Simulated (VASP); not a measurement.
Runs of VASP 6.6.1 on HfB. Symmetry: Fm-3m, No. 225, cubic system. The conventional cell has a = 4.836 Å, b = 4.836 Å, c = 4.836 Å, α = 90.00°, β = 90.00°, γ = 90.00°. Hf (site symmetry m-3m) is surrounded by 6 B at 2.42 Å. B (site symmetry m-3m) has 6 Hf at 2.42 Å as nearest neighbours. 

```tsv
task	cell	k mesh	cutoff (eV)	mesh quality	gap on the mesh (eV)	pressure (GPa)	relaxed volume (Å³/atom)
relaxation of cell and atoms	relaxed	16 × 16 × 16	600	not flagged	none	0.0	14.13
single point	Fm-3m, 14.14 Å³/atom	8 × 8 × 8	520	not flagged	none	-0.1	-
single point	Fm-3m, 14.12 Å³/atom	16 × 16 × 16	520	not flagged	none	0.1	-
single point	Fm-3m, 12.33 Å³/atom	6 × 6 × 6	520	coarse	none	30.7	-
relaxation of cell and atoms	relaxed	8 × 8 × 8	600	not flagged	none	-0.1	(a)
```

Alike in all rows: level PBE; potentials or basis VASP PAW PBE potentials, release 64 (Hf_pv, B); no spin polarisation; smearing gaussian 0.1 eV.

Q: Fill in the values left out.

A: (a) 14.15.

Caveats: some runs use coarse meshes; the pressure on the cell as given is tens of GPa (some runs); the volume moved by +15 % from the deposited cell, more than functionals usually miss (some runs).

A k mesh can miss the band edges, and the runs leave out spin-orbit coupling on Hf.

A gap of «none» marks a metal or a gap under the smearing width.

Wall-clock times with 2 atoms in the input: PBE single point (3 runs), 14 s to 1.8 min each; PBE cell relaxation (2 runs), 58 s to 2.2 min each. They ran on one MPI rank of AMD EPYC 7571. Launch command: `mpirun -np 1 vasp_std > vasp.out`. Each time covers all that its run computed. The hosts were shared, so the times are rough.
